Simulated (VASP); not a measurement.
# From an unnamed-code input to VASP: HgF2 (strained database structure)

Unnamed-code input

```yaml
crystal:
  lattice:
    - [4.9000046743, 0.0, 0.0]
    - [0.0, 4.9172149265, 0.0]
    - [0.0, 0.0, 4.0444058859]
  atoms:
    - { symbol: Hg, position: [0.0, 0.0, 0.0] }
    - { symbol: Hg, position: [0.5, 0.5, 0.5] }
    - { symbol: F, position: [0.3292846193, 0.2717169766, 0.0] }
    - { symbol: F, position: [0.6707153807, 0.7282830234, 0.0] }
    - { symbol: F, position: [0.8292846193, 0.2282830234, 0.5] }
    - { symbol: F, position: [0.1707153807, 0.7717169766, 0.5] }
kpoints:
  mp_grid: { grid: [6, 6, 6] }
  band_path:
    path:
      - [0.0, 0.0, 0.0]
      - [0.0, 0.5, 0.0]
      - [0.5, 0.5, 0.0]
      - [0.0, 0.0, 0.5]
      - [0.0, 0.5, 0.5]
      - [0.5, 0.5, 0.5]
      - [0.0, 0.0, 0.1]
    npoints: 1
hamiltonian:
  xc: pbe
scf:
  occupations: { method: fermi_dirac, width: 0.02 }
  n_extra_bands: 5
output:
  forces: true
  stress: true
  eigenvalues: true
```

Question: Which VASP files do the same job?

Answer: 

INCAR

```
SIGMA = 0.02
LWAVE = .FALSE.
ENCUT = 520
ISIF = 2
NSW = 0
EDIFF = 1E-7
NELM = 120
IBRION = -1
LASPH = .TRUE.
LREAL = .FALSE.
GGA = PE
ISMEAR = -1
LCHARG = .FALSE.
PREC = Accurate
NBANDS = 35
```

KPOINTS

```
KPOINTS created by Atomic Simulation Environment
0
Gamma
6 6 6
0 0 0
```

KPOINTS_OPT

```
special points
7
Reciprocal
0.0000000000 0.0000000000 0.0000000000 1
0.0000000000 0.5000000000 0.0000000000 1
0.5000000000 0.5000000000 0.0000000000 1
0.0000000000 0.0000000000 0.5000000000 1
0.0000000000 0.5000000000 0.5000000000 1
0.5000000000 0.5000000000 0.5000000000 1
0.0000000000 0.0000000000 0.1000000000 1
```

POSCAR

```
Hg F
 1.0000000000000000
     4.9000046742999999    0.0000000000000000    0.0000000000000000
     0.0000000000000000    4.9172149264999998    0.0000000000000000
     0.0000000000000000    0.0000000000000000    4.0444058858999998
 Hg  F
   2   4
Cartesian
 -0.0000000000000000  0.0000000000000000  0.0000000000000000
  2.4500023371499999  2.4586074632499995  2.0222029429499999
  1.6134961735884656  1.3360907729847573 -0.0000000000000000
  3.2865085007115331  3.5811241535152414  0.0000000000000000
  4.0634985107384658  1.1225166902652424  2.0222029429499999
  0.8365061635615341  3.7946982362347565  2.0222029429499999
```

VASP ran with the recommended PBE PAW datasets (52 valence electrons in the cell). Other inputs would serve too.

|  | unnamed code | VASP |
| --- | --- | --- |
| gap between bands v and c | 1.20 eV | 1.18 eV |
| least direct gap | 1.44 eV | 1.42 eV |
| pressure | 4.7 GPa | 5.4 GPa |
| largest force | 0.03 eV/Å | 0.18 eV/Å |

Datasets and cutoffs are each program's own. VASP's cell holds 52 valence electrons and the unnamed code's 68. The unnamed code's stress includes a Pulay correction; VASP's doesn't.

The PBE single point behind this (6 atoms in its input) needed 2.2 min of wall time on one MPI rank of Intel Xeon Platinum 8488C. The command was `mpirun -np 1 vasp_std`. The host was shared with other jobs, which can slow a run.
